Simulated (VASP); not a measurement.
# ThTl3 (Pm-3m) in VASP: further runs, part 2 of 2

VASP 6.6.1. Earlier steps stand in the parts before.

### 4 Single point, PBEsol

INCAR reads:

```
SYSTEM = ThTl3
PREC     = Accurate       ! precision mode
ENCUT    = 520            ! plane-wave cutoff, eV
EDIFF    = 1E-6           ! SCF threshold, eV
ISMEAR   = -1             ! smearing method
SIGMA    = 0.05           ! smearing width, eV
LREAL    = .False.        ! projectors in reciprocal space
LASPH    = .True.         ! aspherical terms in the spheres
NELM     = 100            ! most SCF steps
ALGO     = Normal         ! electronic algorithm
ISIF     = 2              ! what is computed and relaxed
LWAVE    = .False.        ! write WAVECAR
LCHARG   = .False.        ! write CHGCAR
GGA      = PS             ! functional
NBANDS   = 34             ! bands
```

KPOINTS reads:

```
Automatic mesh
0
Gamma
  7 7 7
  0 0 0
```

POSCAR reads:

```
ThTl3
1.0
    4.7455776525      0.0000000000      0.0000000000
    0.0000000000      4.7455776525      0.0000000000
    0.0000000000      0.0000000000      4.7455776525
Th Tl
1 3
Direct
    0.0000000000      0.0000000000      0.0000000000
    0.0000000000      0.5000000000      0.5000000000
    0.5000000000      0.0000000000      0.5000000000
    0.5000000000      0.5000000000      0.0000000000
```

Potentials or basis: VASP PAW PBE potentials, release 64 (Th, Tl_d).

Launch:

```
$ cat potpaw_PBE.64/Th/POTCAR potpaw_PBE.64/Tl_d/POTCAR > POTCAR
$ mpirun -np 1 vasp_std > vasp.out
```

OUTCAR:

```text
SYSTEM = ThTl3
   PREC = Accurate
   ENCUT = 520
   EDIFF = 1E-6
   ISMEAR = -1
   LREAL = .False.
   LASPH = .True.
   NELM = 100
   ISIF = 2
   GGA = PS

 ion  position               nearest neighbor table
   1  0.000  0.000  0.000-   2 3.36   3 3.36   4 3.36   2 3.36   3 3.36   2 3.36   4 3.36   2 3.36
                             3 3.36   4 3.36   3 3.36   4 3.36
   2  0.000  0.500  0.500-   1 3.36   3 3.36   4 3.36   1 3.36   4 3.36   1 3.36   3 3.36   1 3.36
                             3 3.36   4 3.36   4 3.36   3 3.36
   3  0.500  0.000  0.500-   1 3.36   2 3.36   4 3.36   1 3.36   4 3.36   2 3.36   4 3.36   4 3.36
                             1 3.36   2 3.36   1 3.36   2 3.36
   4  0.500  0.500  0.000-   1 3.36   2 3.36   3 3.36   2 3.36   3 3.36   1 3.36   3 3.36   3 3.36
                             1 3.36   2 3.36   2 3.36   1 3.36

  LATTYP: Found a simple cubic cell.
 ALAT       =     4.7455776525

  Lattice vectors:

 A1 = (   4.7455776525,   0.0000000000,   0.0000000000)
 A2 = (   0.0000000000,   4.7455776525,   0.0000000000)
 A3 = (   0.0000000000,   0.0000000000,   4.7455776525)

Analysis of symmetry for initial positions (statically):
=====================================================================
 Subroutine PRICEL returns:
 Original cell was already a primitive cell.

 Routine SETGRP: Setting up the symmetry group for a
 simple cubic supercell.

 Subroutine GETGRP returns: Found 48 space group operations
 (whereof 48 operations were pure point group operations)
 out of a pool of 48 trial point group operations.

The static configuration has the point symmetry O_h .

Analysis of symmetry for dynamics (positions and initial velocities):
=====================================================================
 Subroutine PRICEL returns:
 Original cell was already a primitive cell.

[... 121 lines left out ...]
   ISMEAR =    -1;   SIGMA  =   0.05  broadening in eV -4-tet -1-fermi 0-gaus
   EFERMI_NEDOS =   21; number of points for ismear=-14 and -15
   IALGO  =     38    algorithm
   IMIX   =      4    mixing-type and parameters
     AMIX     =   0.40;   BMIX     =  1.00
     AMIX_MAG =   1.60;   BMIX_MAG =  1.00
  volume/ion in A,a.u.               =      26.72       180.30
  Fermi-wavevector in a.u.,A,eV,Ry     =   1.279310  2.417545 22.267760  1.636634
  Thomas-Fermi vector in A             =   2.411803
   LORBIT       =      0    0 simple, 1 ext, 2 COOP (PROOUT), +10 PAW based schemes
   GGA     = PS    functional components
   LHFCALC =     F    Hartree Fock is set to
   AEXX    =    0.0000 exact exchange contribution
   IVDW    =     0    specifies the selected vdW correction
   LEPSILON=     F    determine dielectric tensor
   LRPA    =     F    only Hartree local field effects (RPA)
 non-spin polarized calculation
  energy-cutoff  :      520.00
  volume of cell :      106.87
 maximum number of plane-waves:      2897
 NGX is ok and might be reduce to    36
   NGX = 17   NGY = 17   NGZ = 17

 number of electron      51.0000002 magnetization

 Free energy of the ion-electron system (eV)
  ---------------------------------------------------
  ext. energy  EPLUGINS =         0.00000000
  ---------------------------------------------------
  free energy    TOTEN  =       -16.94128975 eV

  energy without entropy =      -16.92909444  energy(sigma->0) =      -16.93519210

 E-fermi :   7.8620     XC(G=0): -11.0644

 val. band max:        7.8516037217   @ k =   0.2857   0.1429   0.1429
 cond. band min:       7.9396322772   @ k =   0.2857   0.2857   0.2857
 fundamental gap:      0.0880285554
 Fermi energy:         7.8620418686

 k-point     1 :       0.0000    0.0000    0.0000
  band No.  band energies     occupation
      1     -32.2767      2.00000
      2     -10.1487      2.00000
      3     -10.1487      2.00000
      4     -10.1487      2.00000
      5      -4.0429      2.00000
      6      -4.0420      2.00000
[... 729 lines left out ...]
     33       9.9204      0.00000
     34      10.9623      0.00000

------------------------ aborting loop because EDIFF is reached ----------------------------------------

  FORCE on cell =-STRESS in cart. coord.  units (eV):
  Direction    XX          YY          ZZ          XY          YZ          ZX
  --------------------------------------------------------------------------------------
  -------------------------------------------------------------------------------------
  Total       -0.0458715     -0.0458715     -0.0458715     -0.0000000     -0.0000000     -0.0000000
  in kB       -0.6876797     -0.6876797     -0.6876797     -0.0000000     -0.0000000     -0.0000000
  external PRESSURE =      -0.6876797 kB  Pullay stress =       0.0000000 kB

 VOLUME and BASIS-vectors are now :
 -----------------------------------------------------------------------------
  energy-cutoff  :      520.00
  volume of cell :      106.87
      direct lattice vectors                 reciprocal lattice vectors
     4.745577652  0.000000000  0.000000000     0.210722503  0.000000000  0.000000000
     0.000000000  4.745577652  0.000000000     0.000000000  0.210722503  0.000000000
     0.000000000  0.000000000  4.745577652     0.000000000  0.000000000  0.210722503

 POSITION                                       TOTAL-FORCE (eV/Angst)
 -----------------------------------------------------------------------------------
      0.00000      0.00000      0.00000         0.000000      0.000000      0.000000
      0.00000      2.37279      2.37279         0.000000      0.000000      0.000000
      2.37279      0.00000      2.37279         0.000000      0.000000      0.000000
      2.37279      2.37279      0.00000         0.000000      0.000000      0.000000
 -----------------------------------------------------------------------------------
    total drift:                                0.000000      0.000000      0.000000

  FREE ENERGIE OF THE ION-ELECTRON SYSTEM (eV)
  ---------------------------------------------------
  free  energy   TOTEN  =       -16.9412897511 eV

  energy  without entropy=      -16.9290944395  energy(sigma->0) =      -16.93519210
```

OSZICAR:

```text
N       E                     dE             d eps       ncg     rms          rms(c)
DAV:   1     0.384474821453E+03    0.38447E+03   -0.25431E+04  1360   0.146E+03
DAV:   2     0.112456627162E+02   -0.37323E+03   -0.36420E+03  1496   0.336E+02
DAV:   3    -0.168693938010E+02   -0.28115E+02   -0.27583E+02  1686   0.800E+01
DAV:   4    -0.181470449226E+02   -0.12777E+01   -0.12737E+01  2248   0.140E+01
DAV:   5    -0.181648038447E+02   -0.17759E-01   -0.17747E-01  1798   0.174E+00    0.263E+01
DAV:   6    -0.171244794521E+02    0.10403E+01   -0.19825E+00  1806   0.656E+00    0.162E+01
DAV:   7    -0.169985791777E+02    0.12590E+00   -0.23452E+00  2052   0.655E+00    0.691E+00
DAV:   8    -0.169979390784E+02    0.64010E-03   -0.96052E-02  1700   0.114E+00    0.805E+00
DAV:   9    -0.169969610390E+02    0.97804E-03   -0.10129E+00  1770   0.420E+00    0.145E+01
DAV:  10    -0.169551068460E+02    0.41854E-01   -0.15900E-01  1686   0.144E+00    0.168E+01
DAV:  11    -0.170385191115E+02   -0.83412E-01   -0.31668E-01  1750   0.219E+00    0.448E+01
DAV:  12    -0.169649810251E+02    0.73538E-01   -0.11447E-01  1582   0.174E+00    0.215E+01
DAV:  13    -0.169411190624E+02    0.23862E-01   -0.98886E-02  1732   0.139E+00    0.262E+00
DAV:  14    -0.169413167194E+02   -0.19766E-03   -0.79906E-03  2098   0.367E-01    0.630E-01
DAV:  15    -0.169413012597E+02    0.15460E-04   -0.21742E-04  1788   0.702E-02    0.219E-01
DAV:  16    -0.169412879630E+02    0.13297E-04   -0.41810E-05  1772   0.291E-02    0.192E-01
DAV:  17    -0.169412891711E+02   -0.12081E-05   -0.53958E-06  1690   0.110E-02    0.500E-02
DAV:  18    -0.169412897511E+02   -0.58007E-06   -0.15310E-06  1216   0.636E-03
   1 F= -.16941290E+02 E0= -.16935192E+02  d E =-.121953E-01
```

It took 92 s on 1 thread of AMD EPYC 9R45 (Zen 5), shared host; peak memory 0.21 GiB.

Results:

| Property | Result |
| --- | --- |
| Free energy | -16.9413 eV |
| Pressure | -0.1 GPa |

Caveat: the PAW data sets were made with another functional, which shifts forces and pressure a little; spin-orbit coupling is left out, which moves the levels of the heavy elements.

### 5 Relaxation of cell and atoms, PBEsol

This run uses another cell than the first one, of 27.83 Å³/atom, 1.042 times its volume.

INCAR reads:

```
PREC = Accurate ; ENCUT = 600
EDIFF = 1E-7 ; ISMEAR = -1
SIGMA = 0.05 ; LREAL = F
LASPH = T ; NELM = 100
ALGO = Normal ; ISIF = 3
LWAVE = F ; LCHARG = F
GGA = PS ; IBRION = 2
NSW = 100 ; EDIFFG = -0.005
```

KPOINTS reads:

```
Automatic mesh
0
Gamma
  7 7 7
```

POSCAR reads:

```
ThTl3
1.0
    4.8104808493      0.0000000000      0.0000000000
    0.0000000000      4.8104808493      0.0000000000
    0.0000000000      0.0000000000      4.8104808493
Th Tl
1 3
Direct
    0.0000000000      0.0000000000      0.0000000000
    0.0000000000      0.5000000000      0.5000000000
    0.5000000000      0.0000000000      0.5000000000
    0.5000000000      0.5000000000      0.0000000000
```

Potentials or basis: VASP PAW PBE potentials, release 64 (Th, Tl_d).

Launch:

```
$ cat potpaw_PBE.64/Th/POTCAR potpaw_PBE.64/Tl_d/POTCAR > POTCAR
$ mpirun -np 1 vasp_std > vasp.out
```

OUTCAR:

```text
PREC = Accurate
   ENCUT = 600
   EDIFF = 1E-7
   ISMEAR = -1
   LREAL = F
   LASPH = T
   NELM = 100
   ISIF = 3
   GGA = PS
   IBRION = 2
   NSW = 100
   EDIFFG = -0.005

 ion  position               nearest neighbor table
   1  0.000  0.000  0.000-   2 3.40   3 3.40   4 3.40   2 3.40   3 3.40   2 3.40   4 3.40   2 3.40
                             3 3.40   4 3.40   3 3.40   4 3.40
   2  0.000  0.500  0.500-   1 3.40   3 3.40   4 3.40   1 3.40   4 3.40   1 3.40   3 3.40   1 3.40
                             3 3.40   4 3.40   4 3.40   3 3.40
   3  0.500  0.000  0.500-   1 3.40   2 3.40   4 3.40   1 3.40   4 3.40   2 3.40   4 3.40   4 3.40
                             1 3.40   2 3.40   1 3.40   2 3.40
   4  0.500  0.500  0.000-   1 3.40   2 3.40   3 3.40   2 3.40   3 3.40   1 3.40   3 3.40   3 3.40
                             1 3.40   2 3.40   2 3.40   1 3.40

  LATTYP: Found a simple cubic cell.
 ALAT       =     4.8104808493

  Lattice vectors:

 A1 = (   4.8104808493,   0.0000000000,   0.0000000000)
 A2 = (   0.0000000000,   4.8104808493,   0.0000000000)
 A3 = (   0.0000000000,   0.0000000000,   4.8104808493)

Analysis of symmetry for initial positions (statically):
=====================================================================
 Subroutine PRICEL returns:
 Original cell was already a primitive cell.

[... 160 lines left out ...]

 number of electron      51.0000011 magnetization

 Free energy of the ion-electron system (eV)
  ---------------------------------------------------
  ext. energy  EPLUGINS =         0.00000000
  ---------------------------------------------------
  free energy    TOTEN  =       -16.90357926 eV

  energy without entropy =      -16.88945764  energy(sigma->0) =      -16.89651845

------------------------ aborting loop because EDIFF is reached ----------------------------------------

  FORCE on cell =-STRESS in cart. coord.  units (eV):
  Direction    XX          YY          ZZ          XY          YZ          ZX
  --------------------------------------------------------------------------------------
  -------------------------------------------------------------------------------------
  Total       -1.8310156     -1.8310156     -1.8310156      0.0000000      0.0000000     -0.0000000
  in kB      -26.3534298    -26.3534298    -26.3534298      0.0000000      0.0000000     -0.0000000
  external PRESSURE =     -26.3534298 kB  Pullay stress =       0.0000000 kB
[... 63 lines left out ...]
--------------------------------------- Ionic step        3  -------------------------------------------

 number of electron      51.0000012 magnetization

 Free energy of the ion-electron system (eV)
  ---------------------------------------------------
  ext. energy  EPLUGINS =         0.00000000
  ---------------------------------------------------
  free energy    TOTEN  =       -16.94191623 eV

  energy without entropy =      -16.92972803  energy(sigma->0) =      -16.93582213

 E-fermi :   7.8642     XC(G=0): -11.0653

 val. band max:        7.8537436625   @ k =   0.2857   0.1429   0.1429
 cond. band min:       7.9417562371   @ k =   0.2857   0.2857   0.2857
 fundamental gap:      0.0880125745
 Fermi energy:         7.8641502899

 k-point     1 :       0.0000    0.0000    0.0000
  band No.  band energies     occupation
      1     -32.2739      2.00000
      2     -10.1462      2.00000
      3     -10.1462      2.00000
      4     -10.1462      2.00000
      5      -4.0414      2.00000
      6      -4.0405      2.00000
[... 680 lines left out ...]
  FREE ENERGIE OF THE ION-ELECTRON SYSTEM (eV)
  ---------------------------------------------------
  free  energy   TOTEN  =       -16.9419162265 eV

  energy  without entropy=      -16.9297280310  energy(sigma->0) =      -16.93582213

 reached required accuracy - stopping structural energy minimisation
```

Run time: 4.5 min. Hardware: 1 thread of AMD EPYC 9R45 (Zen 5), shared host; peak memory 0.26 GiB.

What came out:

* Free energy: -16.9419 eV
* Relaxed volume: 26.71 Å³/atom
* Relaxed cell: a = 4.745 Å, b = 4.745 Å, c = 4.745 Å, α = 90.00°, β = 90.00°, γ = 90.00°
* Space group after relaxing (to 0.05 Å): Pm-3m (No. 221)
* Energy gained by relaxing: 9.6 meV/atom
* Ionic steps: 3
* Pressure after relaxing: 0.0 GPa

The path:
```tsv
step	energy change (eV)	largest force (eV/Å)	pressure (GPa)	volume (Å³)
1	0.0000	0.0000	-2.64	111.32
2	-0.0219	0.0000	1.97	104.10
3	-0.0383	0.0000	-0.01	106.85
```

Final structure:
```yaml
crystal:
  lattice:
    - [4.74529, 0.00000, 0.00000]
    - [0.00000, 4.74529, 0.00000]
    - [0.00000, 0.00000, 4.74529]
  atoms:
    - { symbol: Th, position: [0.00000, 0.00000, 0.00000] }
    - { symbol: Tl, position: [0.00000, 0.50000, 0.50000] }
    - { symbol: Tl, position: [0.50000, 0.00000, 0.50000] }
    - { symbol: Tl, position: [0.50000, 0.50000, 0.00000] }
```

Caveat: the PAW data sets were made with another functional, which shifts forces and pressure a little; spin-orbit coupling is left out, which moves the levels of the heavy elements.

### 6 The runs side by side

```csv
task,cell,cutoff (eV),gap on the mesh (eV),pressure (GPa)
single point,"a = 4.745 Å, 4 atoms",520,none,0.0
relaxation of cell and atoms,"relaxed from a = 4.810 Å, 4 atoms",600,none,0.0
single point,"a = 4.746 Å, 4 atoms",520,none,-0.1
```

Alike in all rows: level PBEsol; potentials or basis VASP PAW PBE potentials, release 64 (Th, Tl_d); no spin polarisation; k mesh 7 × 7 × 7; smearing fermi-dirac 0.05 eV.

Caveats: the PAW data sets were made with another functional, which shifts forces and pressure a little; spin-orbit coupling is left out, which moves the levels of the heavy elements.

Total energies depend on the potentials used, so only differences within one code and one set of settings carry meaning.
